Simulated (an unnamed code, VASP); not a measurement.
# Cross-check of RbAlF4 (I4/mcm) between VASP and the unnamed code

Aim: how closely do two programs agree when they are given the same cell, functional and k mesh? Of the first pair: The structure shown is the start of the unnamed-code relaxation below; VASP solves that cell, so the two are compared at the walk's first step.

Method: plane waves, with VASP 6.6.1 beside it; PBEsol, in the unnamed code.

## Step 1: Set-up

The cell holds 60 atoms: 10 Rb, 10 Al and 40 F. Its edges and angles: a = 10.312 Å, b = 10.312 Å, c = 10.312 Å, α = 111.4°, β = 111.4°, γ = 105.6°.

## Step 2: unnamed code: relaxation, PBEsol

The unnamed code runs on its default PAW (the set named soft_2) files.

The two programs are compared at the cell with which this relaxation starts, whose forces are those of its first step.

File input.yaml:

```yaml
crystal:
  lattice:
    - [-5.8096484, 5.8096484, 6.2316825]
    - [5.8096484, -5.8096484, 6.2316825]
    - [5.8096484, 5.8096484, -6.2316825]
  atoms:
    - { symbol: Rb, position: [0.02724609, 0.84654336, 0.5] }
    - { symbol: Rb, position: [0.34654336, 0.52724609, 0.5] }
    - { symbol: Rb, position: [0.15345664, 0.65345664, 0.18070273] }
    - { symbol: Rb, position: [0.47275391, 0.97275391, 0.81929727] }
    - { symbol: Rb, position: [0.84654336, 0.34654336, 0.81929727] }
    - { symbol: Rb, position: [0.65345664, 0.47275391, 0.5] }
    - { symbol: Rb, position: [0.97275391, 0.15345664, 0.5] }
    - { symbol: Rb, position: [0.52724609, 0.02724609, 0.18070273] }
    - { symbol: Rb, position: [0.75, 0.75, 0.0] }
    - { symbol: Rb, position: [0.25, 0.25, 0.0] }
    - { symbol: Al, position: [0.57678317, 0.70775361, 0.28453678] }
    - { symbol: Al, position: [0.42321683, 0.29224639, 0.71546322] }
    - { symbol: Al, position: [0.29224639, 0.57678317, 0.86902956] }
    - { symbol: Al, position: [0.70775361, 0.42321683, 0.13097044] }
    - { symbol: Al, position: [0.92321683, 0.20775361, 0.13097044] }
    - { symbol: Al, position: [0.79224639, 0.92321683, 0.71546322] }
    - { symbol: Al, position: [0.20775361, 0.07678317, 0.28453678] }
    - { symbol: Al, position: [0.07678317, 0.79224639, 0.86902956] }
    - { symbol: Al, position: [0.5, 0.0, 0.5] }
    - { symbol: Al, position: [0.0, 0.5, 0.5] }
    - { symbol: F, position: [0.14009647, 0.64009647, 0.5] }
    - { symbol: F, position: [0.35990353, 0.85990353, 0.5] }
    - { symbol: F, position: [0.85990353, 0.35990353, 0.5] }
    - { symbol: F, position: [0.64009647, 0.14009647, 0.5] }
    - { symbol: F, position: [0.7806489, 0.28064891, 0.06129781] }
    - { symbol: F, position: [0.7193511, 0.7806489, 0.5] }
    - { symbol: F, position: [0.28064891, 0.21935109, 0.5] }
    - { symbol: F, position: [0.21935109, 0.7193511, 0.93870219] }
    - { symbol: F, position: [0.14980741, 0.43861841, 0.87094903] }
    - { symbol: F, position: [0.56766938, 0.27885838, 0.12905097] }
    - { symbol: F, position: [0.56138159, 0.43233062, 0.711189] }
    - { symbol: F, position: [0.72114162, 0.85019259, 0.288811] }
    - { symbol: F, position: [0.06766938, 0.93861841, 0.288811] }
    - { symbol: F, position: [0.06138159, 0.35019259, 0.12905097] }
    - { symbol: F, position: [0.93233062, 0.06138159, 0.711189] }
    - { symbol: F, position: [0.22114162, 0.93233062, 0.87094903] }
    - { symbol: F, position: [0.85019259, 0.56138159, 0.12905097] }
    - { symbol: F, position: [0.43233062, 0.72114162, 0.87094903] }
    - { symbol: F, position: [0.43861841, 0.56766938, 0.288811] }
    - { symbol: F, position: [0.27885838, 0.14980741, 0.711189] }
    - { symbol: F, position: [0.00135674, 0.34423998, 0.34559672] }
    - { symbol: F, position: [0.65576002, 0.00135674, 0.65711676] }
    - { symbol: F, position: [0.34423998, 0.99864326, 0.34288324] }
    - { symbol: F, position: [0.99864326, 0.65576002, 0.65440328] }
    - { symbol: F, position: [0.15576002, 0.49864326, 0.65440328] }
    - { symbol: F, position: [0.84423998, 0.50135674, 0.34559672] }
    - { symbol: F, position: [0.49864326, 0.84423998, 0.34288324] }
    - { symbol: F, position: [0.50135674, 0.15576002, 0.65711676] }
    - { symbol: F, position: [0.06638564, 0.14229538, 0.20868102] }
    - { symbol: F, position: [0.85770462, 0.06638564, 0.92409026] }
    - { symbol: F, position: [0.14229538, 0.93361436, 0.07590974] }
    - { symbol: F, position: [0.93361436, 0.85770462, 0.79131898] }
    - { symbol: F, position: [0.35770462, 0.43361436, 0.79131898] }
    - { symbol: F, position: [0.64229538, 0.56638564, 0.20868102] }
    - { symbol: F, position: [0.43361436, 0.64229538, 0.07590974] }
    - { symbol: F, position: [0.56638564, 0.35770462, 0.92409026] }
    - { symbol: F, position: [0.35019259, 0.22114162, 0.288811] }
    - { symbol: F, position: [0.77885838, 0.06766938, 0.12905097] }
    - { symbol: F, position: [0.93861841, 0.64980741, 0.87094903] }
    - { symbol: F, position: [0.64980741, 0.77885838, 0.711189] }
basis:
  ecutwfc: 420
  xc_grid: 2
hamiltonian:
  xc: pbesol
kpoints:
  mp_grid: { grid: [4, 4, 4] }
scf:
  occupations: { method: fermi_dirac, width: 0.01 }
  max_iter: 150
output:
  forces: true
  stress: true
relax:
  f_tol: 0.01
  max_steps: 60
  cell: {}
checkpoint:
  write: "../pbesol.run"
  compress: false
  write_wavefunctions: false
  write_every: 100000
```

Run with:

```console
$ dft run input.yaml --threads 4 --pin off --max-ram 14131MiB --backend cpu --events-out ev --progress --plain --runs-dir out
```

Numbers of over 12 decimals in the logs are rounded to 6 here.

Output:

```text
Engine: dft, aarch64-unknown-linux-gnu
Pseudopotentials: kind: paw
Pseudopotential: Rb, paw, valence charge 9, recommended cutoff 420 eV (normal), Rb.paw
Pseudopotential: Al, paw, valence charge 3, recommended cutoff 420 eV (normal), Al.paw
Pseudopotential: F, paw, valence charge 7, recommended cutoff 420 eV (normal), F.paw
Functional definition: PBEsol
  exchange = pbesol_x
  correlation = pbesol_c
Crystal: 60 atoms, lattice volume = 841.327 Å³
Basis set: ecut = 420 eV, 16533 PW (Γ), exchange–correlation on 144×144×144 points (8 copies of the dense FFT grid, shifted against one another)
Bands: 260, of which v1, the nominal top of the filled ones, is band 200 counted from 1 (199 counted from 0)
Symmetry: 16 space group operations
Space group: I4/mcm (ITA 140), of the structure as read, at distance tolerance 9.4e-5 Å
k-points: 13 of 64
Non-local potential: Rb, projectors of the file, l = 0: 3, l = 1: 2, l = 2: 2
Non-local potential: Al, projectors of the file, l = 0: 2, l = 1: 2, l = 2: 1
Non-local potential: F, projectors of the file, l = 0: 2, l = 1: 2, l = 2: 1
PAW form: soft (Blöchl's): semilocal exchange-correlation on the pseudo side does not see the compensation charge
PAW frozen core: Rb, regenerated for the run's functional, and the local potential with it (the file was generated under x = pbe(κ = 0.804, μ = 0.219515), c = pbe(β = 0.066725))
PAW frozen core: Al, regenerated for the run's functional, and the local potential with it (the file was generated under x = pbe(κ = 0.804, μ = 0.219515), c = pbe(β = 0.066725))
PAW frozen core: F, regenerated for the run's functional, and the local potential with it (the file was generated under x = pbe(κ = 0.804, μ = 0.219515), c = pbe(β = 0.066725))
PAW one-centre angular grid: Rb, 110 points (default); XC on 64 Gauss nodes
PAW one-centre angular grid: Al, 110 points (default); XC on 64 Gauss nodes
PAW one-centre angular grid: F, 110 points (default); XC on 64 Gauss nodes
Initial density: superposition of atomic densities (neutral atoms: chi_scale 0, normalization atom), corrected by the library's trained network
Initial wavefunctions: pseudopotential atomic-orbital guess
Functional: x = pbesol(κ = 0.804, μ = 0.123457), c = pbesol(β = 0.046)
SCF iter   1: F=—  HF=-69523.084763 eV  |F-HF|=—  |Δ(HF+E_count)|=         —  Δρ=1.25e-2  dr2=7.83e-1  ethr=1.77e-3  ⟨swp⟩=6.3  Hψ=15020  notcnv=0  defer=451
preconditioner: auto → Resta (q_TF=auto, 2.410 Å⁻¹)  ε∞=2.9  [insulator: Δε(μ)=6.962 eV  Ē_g=18.504 eV  σ=0.010 eV  W_gap=1.00  n_scr=192 (ndim 8)  ℏωp=25.6 eV  f_vac=0.082  D(μ)=0.00/eV (n_scr^D=0)  ε∞_Penn≈2.9]
SCF iter   2: F=—  HF=-69522.841067 eV  |F-HF|=—  |Δ(HF+E_count)|=   2.44e-1  Δρ=1.72e-3  dr2=9.33e-3  ethr=1.96e-4  ⟨swp⟩=2.0  Hψ=6192  notcnv=0  defer=710
SCF iter   3: F=—  HF=-69522.841545 eV  |F-HF|=—  |Δ(HF+E_count)|=   4.78e-4  Δρ=7.06e-4  dr2=2.77e-3  ethr=2.33e-6  ⟨swp⟩=2.0  Hψ=4917  notcnv=0  defer=710
SCF iter   4: F=—  HF=-69522.842613 eV  |F-HF|=—  |Δ(HF+E_count)|=   1.07e-3  Δρ=3.82e-4  dr2=7.51e-4  ethr=6.92e-7  ⟨swp⟩=2.1  Hψ=4189  notcnv=0  defer=710
SCF iter   5: F=—  HF=-69522.842509 eV  |F-HF|=—  |Δ(HF+E_count)|=   1.04e-4  Δρ=5.16e-5  dr2=1.93e-5  ethr=1.88e-7  ⟨swp⟩=2.1  Hψ=5023  notcnv=0  defer=710
SCF iter   6: F=—  HF=-69522.841582 eV  |F-HF|=—  |Δ(HF+E_count)|=   9.27e-4  Δρ=1.97e-5  dr2=1.80e-6  ethr=4.83e-9  ⟨swp⟩=2.0  Hψ=5220  notcnv=0  defer=710
SCF iter   7: F=—  HF=-69522.841583 eV  |F-HF|=—  |Δ(HF+E_count)|=   5.73e-7  Δρ=8.46e-6  dr2=3.61e-7  ethr=4.50e-10  ⟨swp⟩=2.0  Hψ=5114  notcnv=0  defer=710
SCF iter   8: F=-69522.841583 eV  HF=-69522.841583 eV  |F-HF|=8.89e-9  |Δ(HF+E_count)|=   2.70e-8  Δρ=2.09e-6  dr2=2.88e-8  ethr=2.50e-11  ⟨swp⟩=4.0  Hψ=10277  notcnv=0
SCF 1 converged in 8 iterations: F = -69522.841583 eV  dr2 = 2.88e-8
  greatest PAW one-centre occupation: 0.973 electrons in one spin orbital (limit 2), on the Rb atom at site 4 (counted from 0), in its partial waves of l = 0
relax step   1: F+E_penalty+E_count = -69522.84158290 eV  Δ(F+E_penalty+E_count) = +0.000e0 eV  max|allowed force component| = 1.887e-1 eV/Å  Δτ_max = 0.0000 Å  P = +1.782 GPa  Ω = 841.327 Å³  (8 SCF iters, dr2 threshold 1.00e-7 eV, accepted)
Crystal: 60 atoms, lattice volume = 859.075 Å³
Basis set: ecut = 420 eV, 16829 PW (Γ), exchange–correlation on 144×144×144 points (8 copies of the dense FFT grid, shifted against one another)
Initial density: handed on by an earlier stage of this run
Initial wavefunctions: those handed on with the density
iter 1 solved again at ethr=4.38e-5 eV; its pass at ethr=3.10e-3 eV (dr2=1.75e-1 eV) is discarded
SCF iter   1: F=—  HF=-69522.883871 eV  |F-HF|=—  |Δ(HF+E_count)|=         —  Δρ=3.80e-3  dr2=1.76e-1  ethr=4.38e-5  ⟨swp⟩=6.2  Hψ=16678  notcnv=0  defer=3
[...]
E_core_change = 3.125803  (= ΣΔE_core)
  E_smearing   = -0.000000  (= −TS)
  E_closure    = 0.000000  (closes the sum)
  Σ components = -69522.957593   (vs F -69522.957593, Δ=0.00e0)
--- Forces (eV/Å), atoms counted from 1 ---
  atom   1  Rb    -0.00068532     0.00068532     0.00290393
  atom   2  Rb     0.00068532    -0.00068532     0.00290393
  atom   3  Rb     0.00068532     0.00068532    -0.00290393
  atom   4  Rb    -0.00068532    -0.00068532    -0.00290393
  atom   5  Rb    -0.00068532    -0.00068532     0.00290393
  atom   6  Rb    -0.00068532     0.00068532    -0.00290393
  atom   7  Rb     0.00068532    -0.00068532    -0.00290393
  atom   8  Rb     0.00068532     0.00068532     0.00290393
  atom   9  Rb     0.00000000     0.00000000     0.00000000
  atom  10  Rb    -0.00000000     0.00000000     0.00000000
  atom  11  Al    -0.00561784    -0.00244332     0.00000000
  atom  12  Al     0.00561784     0.00244332     0.00000000
  atom  13  Al    -0.00244332     0.00561784     0.00000000
  atom  14  Al     0.00244332    -0.00561784     0.00000000
  atom  15  Al    -0.00561784     0.00244332     0.00000000
  atom  16  Al     0.00244332     0.00561784     0.00000000
  atom  17  Al    -0.00244332    -0.00561784    -0.00000000
  atom  18  Al     0.00561784    -0.00244332     0.00000000
  atom  19  Al     0.00000000    -0.00000000     0.00000000
  atom  20  Al     0.00000000     0.00000000    -0.00000000
  atom  21  F      0.00000000    -0.00000000     0.00150394
  atom  22  F     -0.00000000     0.00000000    -0.00150394
  atom  23  F      0.00000000    -0.00000000    -0.00150394
  atom  24  F      0.00000000    -0.00000000     0.00150394
[...]
atom  53  F     -0.00131735     0.00051102     0.00000000
  atom  54  F      0.00131735    -0.00051102    -0.00000000
  atom  55  F     -0.00051102    -0.00131735    -0.00000000
  atom  56  F      0.00051102     0.00131735     0.00000000
  atom  57  F      0.00048166    -0.00113283     0.00061253
  atom  58  F     -0.00113283    -0.00048166    -0.00061253
  atom  59  F      0.00113283     0.00048166    -0.00061253
  atom  60  F     -0.00048166     0.00113283    -0.00061253
  max |Σ_I F_I| component: 2.82e-18 eV/Å
--- Stress (GPa, compression-positive) ---
        0.029365       0.000000       0.000000
        0.000000       0.029365       0.000000
        0.000000      -0.000000       0.023585
  P = ⅓ Tr σ = 0.0274 GPa (0.274 kbar)
--- Relaxed structure (7 steps of the walk, 7 accepted, 2 SCFs on fresh bases) ---
  F+E_penalty+E_count = -69522.95759254 eV   max|allowed force component| = 5.618e-3 eV/Å   (the final SCF, on the basis selected at the relaxed cell)
  cell:  # Å, volume = 860.5068 Å³
    - [-5.865097, 5.865097, 6.253799]
    - [5.865097, -5.865097, 6.253799]
    - [5.865097, 5.865097, -6.253799]
  atoms:
    - { symbol: Rb, position: [0.028447, 0.845973, 0.5] }
    - { symbol: Rb, position: [0.345973, 0.528447, 0.500000] }
    - { symbol: Rb, position: [0.154027, 0.654027, 0.182474] }
    - { symbol: Rb, position: [0.471553, 0.971553, 0.817526] }
    - { symbol: Rb, position: [0.845973, 0.345973, 0.817526] }
    - { symbol: Rb, position: [0.654027, 0.471553, 0.5] }
    - { symbol: Rb, position: [0.971553, 0.154027, 0.5] }
    - { symbol: Rb, position: [0.528447, 0.028447, 0.182474] }
    - { symbol: Rb, position: [0.750000, 0.750000, 0] }
    - { symbol: Rb, position: [0.250000, 0.250000, 0] }
    - { symbol: Al, position: [0.577081, 0.707592, 0.284673] }
    - { symbol: Al, position: [0.422919, 0.292408, 0.715327] }
    - { symbol: Al, position: [0.292408, 0.577081, 0.869489] }
    - { symbol: Al, position: [0.707592, 0.422919, 0.130511] }
    - { symbol: Al, position: [0.922919, 0.207592, 0.130511] }
    - { symbol: Al, position: [0.792408, 0.922919, 0.715327] }
    - { symbol: Al, position: [0.207592, 0.077081, 0.284673] }
    - { symbol: Al, position: [0.077081, 0.792408, 0.869489] }
    - { symbol: Al, position: [0.5, 0, 0.5] }
    - { symbol: Al, position: [0, 0.5, 0.5] }
    - { symbol: F, position: [0.140193, 0.640193, 0.5] }
    - { symbol: F, position: [0.359807, 0.859807, 0.5] }
    - { symbol: F, position: [0.859807, 0.359807, 0.5] }
    - { symbol: F, position: [0.640193, 0.140193, 0.5] }
    - { symbol: F, position: [0.780356, 0.280356, 0.060712] }
    - { symbol: F, position: [0.719644, 0.780356, 0.5] }
    - { symbol: F, position: [0.280356, 0.219644, 0.5] }
    - { symbol: F, position: [0.219644, 0.719644, 0.939288] }
    - { symbol: F, position: [0.150020, 0.438988, 0.871069] }
    - { symbol: F, position: [0.567918, 0.278951, 0.128931] }
    - { symbol: F, position: [0.561012, 0.432082, 0.711033] }
    - { symbol: F, position: [0.721049, 0.849980, 0.288967] }
    - { symbol: F, position: [0.067918, 0.938988, 0.288967] }
    - { symbol: F, position: [0.061012, 0.349980, 0.128931] }
    - { symbol: F, position: [0.932082, 0.061012, 0.711033] }
    - { symbol: F, position: [0.221049, 0.932082, 0.871069] }
    - { symbol: F, position: [0.849980, 0.561012, 0.128931] }
    - { symbol: F, position: [0.432082, 0.721049, 0.871069] }
    - { symbol: F, position: [0.438988, 0.567918, 0.288967] }
    - { symbol: F, position: [0.278951, 0.150020, 0.711033] }
    - { symbol: F, position: [0.00162219, 0.344036, 0.345658] }
    - { symbol: F, position: [0.655964, 0.00162219, 0.657586] }
    - { symbol: F, position: [0.344036, 0.998378, 0.342414] }
    - { symbol: F, position: [0.998378, 0.655964, 0.654342] }
[...]
- { symbol: F, position: [0.357710, 0.433754, 0.791464] }
    - { symbol: F, position: [0.642290, 0.566246, 0.208536] }
    - { symbol: F, position: [0.433754, 0.642290, 0.076043] }
    - { symbol: F, position: [0.566246, 0.357710, 0.923957] }
    - { symbol: F, position: [0.349980, 0.221049, 0.288967] }
    - { symbol: F, position: [0.778951, 0.067918, 0.128931] }
    - { symbol: F, position: [0.938988, 0.650020, 0.871069] }
    - { symbol: F, position: [0.650020, 0.778951, 0.711033] }
```

Wall time 7.5 min (4 threads of Arm Neoverse V2, shared host); peak memory 5 GiB.

In the SCF lines HF is the Harris–Foulkes energy and dr2 the Hartree energy of the density residual, in eV; the loop may stop once dr2 is under the threshold and the program's other checks hold. Hψ counts applications of the Hamiltonian.

(Continued in part 2 of 2.)

[Lines on the potential files, build, host, timing and source positions are cut from VASP's logs without a mark.]

[Logs are printed without paths, hosts, clocks, repeated set-up lines and the standing remarks that a program may print on its own settings, such as how far it seeks lower states.]

[Hosts, paths, dates, database ids (printed as entryN), source tags and the programs' standing remarks are cut or masked in the printed files.]

[VASP runs that did not converge can be left out without a line of their own.]
